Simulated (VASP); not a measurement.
# Cr2B3 (Pmmn) in VASP: a series of runs

Cr2B3 is run at these levels: PBEsol; tasks: single point.

Everything below comes from runs of VASP 6.6.1. Logs are shortened: lines on timing, memory, paths and dates and some standing lists are left out, and cuts for length are marked.

### Step 1. The cell of the first run

The structure is orthorhombic, space group Pmmn (No. 59). Conventional cell: a = 2.894 Å, b = 2.929 Å, c = 18.793 Å, α = 90.00°, β = 90.00°, γ = 90.00°. Within 3.0 Å of Cr (site symmetry mm2) lie 7 B at 2.10 to 2.99 Å and 6 Cr at 2.78 to 2.93 Å. Within 3.0 Å of Cr (site symmetry mm2) lie 7 B at 2.10 to 2.24 Å and 10 Cr at 2.67 to 2.93 Å. Within 3.0 Å of Cr (site symmetry mm2) lie 12 B at 2.23 to 2.33 Å and 8 Cr at 2.78 to 2.98 Å. Within 3.0 Å of Cr (site symmetry mm2) lie 12 B at 2.23 to 2.33 Å and 8 Cr at 2.78 to 2.98 Å. B (site symmetry mm2) has 3 B at 1.70 to 1.72 Å and 6 Cr at 2.23 to 2.25 Å within 2.3 Å. B (site symmetry mm2) has 3 B at 1.70 to 1.72 Å and 6 Cr at 2.23 to 2.25 Å within 2.3 Å. B (site symmetry mm2) has 2 B at 1.76 Å and 6 Cr at 2.13 to 2.33 Å within 2.4 Å. B (site symmetry mm2) has 2 B at 1.76 Å and 7 Cr at 2.13 to 2.33 Å within 2.4 Å.

### Step 2. Single point, PBEsol (the distance across one plane changed)

INCAR

```
SYSTEM = Cr2B3
  PREC = Accurate
  ENCUT = 520
  EDIFF = 1E-6
  ISMEAR = 0
  SIGMA = 0.15
  LREAL = Auto
  LASPH = .True.
  NELM = 80
  ALGO = Fast
  ISIF = 2
  LWAVE = .False.
  LCHARG = .False.
  GGA = PS
  NBANDS = 82
```

KPOINTS

```
regular mesh
0
Gamma
  13 13 3
  0 0 0
```

POSCAR

```
Cr2B3
1.0
   -2.8939120947      0.0000000000      0.0000000000
    0.0000000000      0.0000000000     -2.9288448590
    0.0000000000    -18.7925395013      0.0000000000
Cr B
8 12
Direct
    0.0000000000      0.2500000000      0.0451194991
    0.5000000000      0.2500000000      0.5251647718
    0.0000000000      0.7500000000      0.4349257737
    0.5000000000      0.7500000000      0.9149710464
    0.0000000000      0.2500000000      0.3090303594
    0.5000000000      0.2500000000      0.7890756322
    0.0000000000      0.7500000000      0.1710149133
    0.5000000000      0.7500000000      0.6510601861
    0.0000000000      0.2500000000      0.6973295634
    0.5000000000      0.2500000000      0.2172842907
    0.0000000000      0.7500000000      0.7428062549
    0.5000000000      0.7500000000      0.2627609821
    0.0000000000      0.2500000000      0.8861282136
    0.5000000000      0.2500000000      0.4060829408
    0.0000000000      0.7500000000      0.5540076047
    0.5000000000      0.7500000000      0.0739623319
    0.0000000000      0.2500000000      0.6057927027
    0.5000000000      0.2500000000      0.1257474299
    0.0000000000      0.7500000000      0.8343431156
    0.5000000000      0.7500000000      0.3542978428
```

Potentials or basis: VASP PAW PBE potentials, release 64 (Cr_pv, B).

On the command line:

```bash
> cat potpaw_PBE.64/Cr_pv/POTCAR potpaw_PBE.64/B/POTCAR > POTCAR
> mpirun -np 1 vasp_std > vasp.out
```

OUTCAR:

```text
SYSTEM = Cr2B3
   PREC = Accurate
   ENCUT = 520
   EDIFF = 1E-6
   ISMEAR = 0
   LREAL = Auto
   LASPH = .True.
   NELM = 80
   ISIF = 2
   GGA = PS

 ion  position               nearest neighbor table
   1  0.000  0.250  0.045-  18 2.10  18 2.10  16 2.13  16 2.13  16 2.13  16 2.13   7 2.78   7 2.78

   2  0.500  0.250  0.525-  17 2.10  17 2.10  15 2.13  15 2.13  15 2.13  15 2.13  14 2.24   3 2.67
                             3 2.67   3 2.67   3 2.67   8 2.78   8 2.78
   3  0.000  0.750  0.435-  20 2.10  20 2.10  14 2.13  14 2.13  14 2.13  14 2.13  15 2.24   2 2.67
                             2 2.67   2 2.67   2 2.67   5 2.78   5 2.78
   4  0.500  0.750  0.915-  19 2.10  19 2.10  13 2.13  13 2.13  13 2.13  13 2.13   6 2.78   6 2.78

   5  0.000  0.250  0.309-  20 2.23  20 2.23  20 2.23  20 2.23  12 2.23  12 2.23  12 2.23  12 2.23
                            10 2.25  10 2.25  14 2.33  14 2.33   3 2.78   3 2.78   7 2.98   7 2.98
   6  0.500  0.250  0.789-  19 2.23  19 2.23  19 2.23  19 2.23  11 2.23  11 2.23  11 2.23  11 2.23
                             9 2.25   9 2.25  13 2.33  13 2.33   4 2.78   4 2.78   8 2.98   8 2.98
   7  0.000  0.750  0.171-  18 2.23  18 2.23  18 2.23  18 2.23  10 2.23  10 2.23  10 2.23  10 2.23
                            12 2.25  12 2.25  16 2.33  16 2.33   1 2.78   1 2.78   5 2.98   5 2.98
   8  0.500  0.750  0.651-  17 2.23  17 2.23  17 2.23  17 2.23   9 2.23   9 2.23   9 2.23   9 2.23
                            11 2.25  11 2.25  15 2.33  15 2.33   2 2.78   2 2.78   6 2.98   6 2.98
   9  0.000  0.250  0.697-  11 1.70  11 1.70  17 1.72   8 2.23   8 2.23   8 2.23   8 2.23   6 2.25
                             6 2.25
  10  0.500  0.250  0.217-  12 1.70  12 1.70  18 1.72   7 2.23   7 2.23   7 2.23   7 2.23   5 2.25
                             5 2.25
  11  0.000  0.750  0.743-   9 1.70   9 1.70  19 1.72   6 2.23   6 2.23   6 2.23   6 2.23   8 2.25
                             8 2.25
  12  0.500  0.750  0.263-  10 1.70  10 1.70  20 1.72   5 2.23   5 2.23   5 2.23   5 2.23   7 2.25
                             7 2.25
  13  0.000  0.250  0.886-  19 1.76  19 1.76   4 2.13   4 2.13   4 2.13   4 2.13   6 2.33   6 2.33

  14  0.500  0.250  0.406-  20 1.76  20 1.76   3 2.13   3 2.13   3 2.13   3 2.13   2 2.24   5 2.33
                             5 2.33
  15  0.000  0.750  0.554-  17 1.76  17 1.76   2 2.13   2 2.13   2 2.13   2 2.13   3 2.24   8 2.33
                             8 2.33
  16  0.500  0.750  0.074-  18 1.76  18 1.76   1 2.13   1 2.13   1 2.13   1 2.13   7 2.33   7 2.33

  17  0.000  0.250  0.606-   9 1.72  15 1.76  15 1.76   2 2.10   2 2.10   8 2.23   8 2.23   8 2.23
                             8 2.23
  18  0.500  0.250  0.126-  10 1.72  16 1.76  16 1.76   1 2.10   1 2.10   7 2.23   7 2.23   7 2.23
                             7 2.23
  19  0.000  0.750  0.834-  11 1.72  13 1.76  13 1.76   4 2.10   4 2.10   6 2.23   6 2.23   6 2.23
                             6 2.23
  20  0.500  0.750  0.354-  12 1.72  14 1.76  14 1.76   3 2.10   3 2.10   5 2.23   5 2.23   5 2.23
                             5 2.23

  LATTYP: Found a simple orthorhombic cell.
 ALAT       =     2.8939120947
 B/A-ratio  =     1.0120711214
 C/A-ratio  =     6.4938183629

  Lattice vectors:

 A1 = (  -2.8939120947,   0.0000000000,   0.0000000000)
 A2 = (   0.0000000000,   0.0000000000,  -2.9288448590)
 A3 = (   0.0000000000, -18.7925395013,   0.0000000000)

Analysis of symmetry for initial positions (statically):
=====================================================================
 Subroutine PRICEL returns:
 Original cell was already a primitive cell.

 Routine SETGRP: Setting up the symmetry group for a
 simple orthorhombic supercell.

 Subroutine GETGRP returns: Found  8 space group operations
 (whereof  2 operations were pure point group operations)
 out of a pool of  8 trial point group operations.

The static configuration has the point symmetry C_1h.
 The point group associated with its full space group is D_2h.

Analysis of symmetry for dynamics (positions and initial velocities):
=====================================================================
 Subroutine PRICEL returns:
 Original cell was already a primitive cell.

 Routine SETGRP: Setting up the symmetry group for a
 simple orthorhombic supercell.

 Subroutine GETGRP returns: Found  8 space group operations
 (whereof  2 operations were pure point group operations)
 out of a pool of  8 trial point group operations.

The dynamic configuration has the point symmetry C_1h.
 The point group associated with its full space group is D_2h.

 Subroutine INISYM returns: Found  8 space group operations
 (whereof  2 operations are pure point group operations),
 and found     1 'primitive' translations

----------------------------------------------------------------------------------------

                                     Primitive cell

  volume of cell :     159.2822

  direct lattice vectors                    reciprocal lattice vectors
    -2.893912095  0.000000000  0.000000000    -0.345552998  0.000000000  0.000000000
     0.000000000  0.000000000 -2.928844859     0.000000000  0.000000000 -0.341431536
     0.000000000-18.792539501  0.000000000     0.000000000 -0.053212606  0.000000000

  length of vectors
     2.893912095  2.928844859 18.792539501     0.345552998  0.341431536  0.053212606

  position of ions in fractional coordinates (direct lattice)
     0.000000000  0.250000000  0.045119499
     0.500000000  0.250000000  0.525164772
     0.000000000  0.750000000  0.434925774
     0.500000000  0.750000000  0.914971046
     0.000000000  0.250000000  0.309030359
     0.500000000  0.250000000  0.789075632
[... 12 lines left out ...]
     0.000000000  0.750000000  0.834343116
     0.500000000  0.750000000  0.354297843

  ion indices of the primitive-cell ions
   primitive index   ion index
                 1           1
                 2           2
                 3           3
                 4           4
                 5           5
                 6           6
[... 12 lines left out ...]
                19          19
                20          20

----------------------------------------------------------------------------------------

 KPOINTS: regular mesh

Automatic generation of k-mesh.
 Grid dimensions read from file:
 generate k-points for:   13   13    3

 Generating k-lattice:

  Cartesian coordinates                     Fractional coordinates (reciprocal lattice)
    -0.026581000  0.000000000  0.000000000     0.076923077  0.000000000  0.000000000
     0.000000000  0.000000000 -0.026263964     0.000000000  0.076923077  0.000000000
     0.000000000 -0.017737535  0.000000000     0.000000000  0.000000000  0.333333333

  Length of vectors
     0.026581000  0.026263964  0.017737535

  Shift w.r.t. Gamma in fractional coordinates (k-lattice)
     0.000000000  0.000000000  0.000000000

 Subroutine IBZKPT returns following result:
 ===========================================

 Found     98 irreducible k-points:

 Following reciprocal coordinates:
            Coordinates               Weight
  0.000000  0.000000  0.000000      1.000000
  0.076923  0.000000  0.000000      2.000000
  0.153846  0.000000  0.000000      2.000000
  0.230769  0.000000  0.000000      2.000000
  0.307692  0.000000  0.000000      2.000000
  0.384615  0.000000  0.000000      2.000000
[... 16 lines left out ...]
  0.076923  0.230769  0.000000      4.000000
  0.153846  0.230769  0.000000      4.000000
 [... further k-points ...]
   k-points           NKPTS =     98   k-points in BZ     NKDIM =     98   number of bands    NBANDS=     82
   number of dos      NEDOS =    301   number of ions     NIONS =     20
   total plane-waves  NPLWV =  80640
   dimension x,y,z NGX =    24 NGY =   24 NGZ =  140
   dimension x,y,z NGXF=    48 NGYF=   48 NGZF=  280
   ions per type =               8  12
   NGX,Y,Z   is equivalent  to a cutoff of  13.79, 13.62, 12.38 a.u.
   NGXF,Y,Z  is equivalent  to a cutoff of  27.57, 27.25, 24.77 a.u.
 SYSTEM =  Cr2B3
   PREC   = accura    normal or accurate (medium, high low for compatibility)
   ISTART =      0    job   : 0-new  1-cont  2-samecut
   ICHARG =      2    charge: 1-file 2-atom 10-const
   ISPIN  =      1    spin polarized calculation?
   LNONCOLLINEAR =      F non collinear calculations
   LSORBIT =      F    spin-orbit coupling
   LASPH  =      T    aspherical Exc in radial PAW
   ENCUT  =  520.0 eV  38.22 Ry    6.18 a.u.   5.38  5.45 34.94*2*pi/ulx,y,z
   NELM   =     80;   NELMIN=  2; NELMDL= -5     # of ELM steps
   EDIFF  = 0.1E-05   stopping-criterion for ELM
   LREAL  =      T    real-space projection
   EDIFFG = 0.1E-04   stopping-criterion for IOM
   NSW    =      0    number of steps for IOM
   IBRION =     -1    ionic relax: 0-MD 1-quasi-New 2-CG
   NFREE  =      0    steps in history (QN), initial steepest desc. (CG)
   ISIF   =      2    stress and relaxation
   ISYM   =      2    0-nonsym 1-usesym 2-fastsym
   POTIM  = 0.5000    time-step for ionic-motion
   TEBEG  =    0.0;   TEEND  =   0.0 temperature during run
   PSTRESS=    0.0 pullay stress
   NELECT =     132.0000    total number of electrons
   NUPDOWN=      -1.0000    fix difference up-down
   EMIN   =  10.00;   EMAX   =-10.00  energy-range for DOS
   EFERMI =   0.00;   METHOD = LEGACY
   ISMEAR =     0;   SIGMA  =   0.15  broadening in eV -4-tet -1-fermi 0-gaus
   EFERMI_NEDOS =   21; number of points for ismear=-14 and -15
   IALGO  =     68    algorithm
   IMIX   =      4    mixing-type and parameters
     AMIX     =   0.40;   BMIX     =  1.00
     AMIX_MAG =   1.60;   BMIX_MAG =  1.00
  volume/ion in A,a.u.               =       7.96        53.74
  Fermi-wavevector in a.u.,A,eV,Ry     =   1.537719  2.905868 32.172075  2.364581
  Thomas-Fermi vector in A             =   2.644189
   LORBIT       =      0    0 simple, 1 ext, 2 COOP (PROOUT), +10 PAW based schemes
   GGA     = PS    functional components
   LHFCALC =     F    Hartree Fock is set to
   AEXX    =    0.0000 exact exchange contribution
   IVDW    =     0    specifies the selected vdW correction
   LEPSILON=     F    determine dielectric tensor
   LRPA    =     F    only Hartree local field effects (RPA)
 non-spin polarized calculation
 RMM-DIIS sequential band-by-band and
 Gauss-broadening in eV      SIGMA  =   0.15
  energy-cutoff  :      520.00
  volume of cell :      159.28
 maximum number of plane-waves:      4330
 NGX is ok and might be reduce to    24
   NGX = 11   NGY = 11   NGZ = 69

 number of electron     132.0000005 magnetization

 Free energy of the ion-electron system (eV)
  ---------------------------------------------------
  ext. energy  EPLUGINS =         0.00000000
  ---------------------------------------------------
  free energy    TOTEN  =      -174.77704406 eV

  energy without entropy =     -174.63225594  energy(sigma->0) =     -174.70465000

 E-fermi :  10.6223     XC(G=0): -13.4951

 val. band max:       10.6208362786   @ k =   0.3846   0.2308   0.3333
 cond. band min:      10.6242949244   @ k =   0.0000   0.0000   0.3333
 fundamental gap:      0.0034586457
 Fermi energy:        10.6222538210

 k-point     1 :       0.0000    0.0000    0.0000
  band No.  band energies     occupation
      1     -32.9996      2.00000
      2     -32.9996      2.00000
      3     -32.9784      2.00000
      4     -32.9746      2.00000
      5     -32.9728      2.00000
      6     -32.9726      2.00000
[... 70 lines left out ...]
     77      11.5757      0.00000
     78      11.6124      0.00000
[... 1861 lines left out ...]
     77      11.7094      0.00000
     78      11.8960      0.00000

 [... further k-points ...]

 [bands above 78 left out]

------------------------ aborting loop because EDIFF is reached ----------------------------------------

  FORCE on cell =-STRESS in cart. coord.  units (eV):
  Direction    XX          YY          ZZ          XY          YZ          ZX
  --------------------------------------------------------------------------------------
  -------------------------------------------------------------------------------------
  Total       -2.0825364     -7.5477382     -2.9076205      0.0000000      0.0000000      0.0000000
  in kB      -20.9476841    -75.9207056    -29.2469864      0.0000000      0.0000000      0.0000000
  external PRESSURE =     -42.0384587 kB  Pullay stress =       0.0000000 kB

 VOLUME and BASIS-vectors are now :
 -----------------------------------------------------------------------------
  energy-cutoff  :      520.00
  volume of cell :      159.28
      direct lattice vectors                 reciprocal lattice vectors
    -2.893912095  0.000000000  0.000000000    -0.345552998  0.000000000  0.000000000
     0.000000000  0.000000000 -2.928844859     0.000000000  0.000000000 -0.341431536
     0.000000000-18.792539501  0.000000000     0.000000000 -0.053212606  0.000000000

 POSITION                                       TOTAL-FORCE (eV/Angst)
 -----------------------------------------------------------------------------------
      0.00000     -0.84791     -0.73221        -0.000000      0.990493      0.000000
     -1.44696     -9.86918     -0.73221        -0.000000      0.074476     -0.000000
      0.00000     -8.17336     -2.19663         0.000000     -0.074476     -0.000000
     -1.44696    -17.19463     -2.19663        -0.000000     -0.990493      0.000000
      0.00000     -5.80747     -0.73221         0.000000     -0.041266      0.000000
     -1.44696    -14.82873     -0.73221        -0.000000      0.052788      0.000000
[... 12 lines left out ...]
      0.00000    -15.67943     -2.19663         0.000000     -0.688205      0.000000
     -1.44696     -6.65816     -2.19663         0.000000      0.011380      0.000000
 -----------------------------------------------------------------------------------
    total drift:                               -0.000000      0.000067      0.000000

  FREE ENERGIE OF THE ION-ELECTRON SYSTEM (eV)
  ---------------------------------------------------
  free  energy   TOTEN  =      -174.7770440598 eV

  energy  without entropy=     -174.6322559423  energy(sigma->0) =     -174.70465000
```

Run time: 61 min. Hardware: 1 thread of Oxide Virtual Turin-like, shared host; peak memory 0.78 GiB.

What came out:

```
Free energy            : -174.7770 eV
Pressure               : -4.2 GPa
Largest force          : 0.990 eV/Å
Band gap on the k mesh : zero (bands 66 and 67 overlap by 1.07 eV)
```

Forces in eV/Å, atoms in the order of the input:
```
Cr   0.000  0.990  0.000
Cr   0.000  0.074  0.000
Cr   0.000 -0.074  0.000
Cr   0.000 -0.990  0.000
Cr   0.000 -0.041  0.000
Cr   0.000  0.053  0.000
Cr   0.000 -0.053  0.000
Cr   0.000  0.041  0.000
B    0.000 -0.024  0.000
B    0.000  0.003  0.000
B    0.000 -0.003  0.000
B    0.000  0.024  0.000
B    0.000 -0.634  0.000
B    0.000 -0.002  0.000
B    0.000  0.002  0.000
B    0.000  0.634  0.000
B    0.000 -0.011  0.000
B    0.000  0.688  0.000
B    0.000 -0.688  0.000
B    0.000  0.011  0.000
```

Stress tensor (GPa, compression positive):
```
-2.09  0.00  0.00
 0.00 -7.59  0.00
 0.00  0.00 -2.92
```

Caveat: the cell differs from its parent crystal (the distance across one plane changed); the stress differs along the axes, from -8 to -2 GPa; the PAW data sets were made with another functional, which shifts forces and pressure a little; the run has no spin polarisation.

### Step 3. Single point, PBEsol (the distance across one plane changed)

INCAR

```
PREC = Accurate ; ENCUT = 520
EDIFF = 1E-6 ; ISMEAR = 0
SIGMA = 0.15 ; LREAL = Auto
LASPH = True ; NELM = 100
ALGO = Fast ; ISIF = 2
LWAVE = False ; LCHARG = False
GGA = PS ; NBANDS = 82
```

KPOINTS

```
regular mesh
0
Gamma
  13 13 3
```

POSCAR

```
Cr2B3
1.0
   -2.8939120947      0.0000000000      0.0000000000
    0.0000000000      0.0000000000     -2.9288448590
    0.0000000000    -21.0425395013      0.0000000000
Cr B
8 12
Direct
    0.0000000000      0.2500000000      0.0402950399
    0.5000000000      0.2500000000      0.4690108681
    0.0000000000      0.7500000000      0.3884207884
    0.5000000000      0.7500000000      0.8171366166
    0.0000000000      0.2500000000      0.2759868996
    0.5000000000      0.2500000000      0.7047027278
    0.0000000000      0.7500000000      0.1527289286
    0.5000000000      0.7500000000      0.5814447569
    0.0000000000      0.2500000000      0.6227667229
    0.5000000000      0.2500000000      0.1940508946
    0.0000000000      0.7500000000      0.6633807619
    0.5000000000      0.7500000000      0.2346649336
    0.0000000000      0.2500000000      0.7913778399
    0.5000000000      0.2500000000      0.3626620117
    0.0000000000      0.7500000000      0.4947696448
    0.5000000000      0.7500000000      0.0660538166
    0.0000000000      0.2500000000      0.5410175561
    0.5000000000      0.2500000000      0.1123017279
    0.0000000000      0.7500000000      0.7451299286
    0.5000000000      0.7500000000      0.3164141004
```

Potentials or basis: VASP PAW PBE potentials, release 64 (Cr_pv, B).

On the command line:

```bash
> cat potpaw_PBE.64/Cr_pv/POTCAR potpaw_PBE.64/B/POTCAR > POTCAR
> mpirun -np 1 vasp_std > vasp.out
```

Wall time 1.5 h (1 thread of Oxide Virtual Turin-like, shared host); peak memory 0.86 GiB.

Results (log left out):

```
Free energy            : -172.5883 eV
Pressure               : -3.1 GPa
Largest force          : 1.381 eV/Å
Band gap on the k mesh : zero (bands 66 and 67 overlap by 0.98 eV)
```

Forces on the atoms (eV/Å):
```
Cr   0.000 -1.381  0.000
Cr   0.000  0.092  0.000
Cr   0.000 -0.092  0.000
Cr   0.000  1.381  0.000
Cr   0.000 -0.067  0.000
Cr   0.000  0.073  0.000
Cr   0.000 -0.073  0.000
Cr   0.000  0.067  0.000
B    0.000 -0.037  0.000
B    0.000  0.023  0.000
B    0.000 -0.023  0.000
B    0.000  0.037  0.000
B    0.000 -0.702  0.000
B    0.000  0.007  0.000
B    0.000 -0.007  0.000
B    0.000  0.702  0.000
B    0.000 -0.015  0.000
B    0.000  0.987  0.000
B    0.000 -0.987  0.000
B    0.000  0.015  0.000
```

Stress tensor (GPa, compression positive):
```
-2.74  0.00  0.00
 0.00 -3.77  0.00
 0.00  0.00 -2.66
```

Levels at points of the mesh, in eV from the Fermi level:
```tsv
k point	band 64	band 65	band 66	band 67	band 68	band 69	band 70	band 71
(0.00, 0.00, 0.00)	-0.38	-0.32	-0.30	0.00	0.12	0.28	0.43	0.43
```

Caveat: the cell differs from its parent crystal (the distance across one plane changed); the cell stands under tension; the PAW data sets were made with another functional, which shifts forces and pressure a little; the run has no spin polarisation.

(Continued in part 2 of 2.)
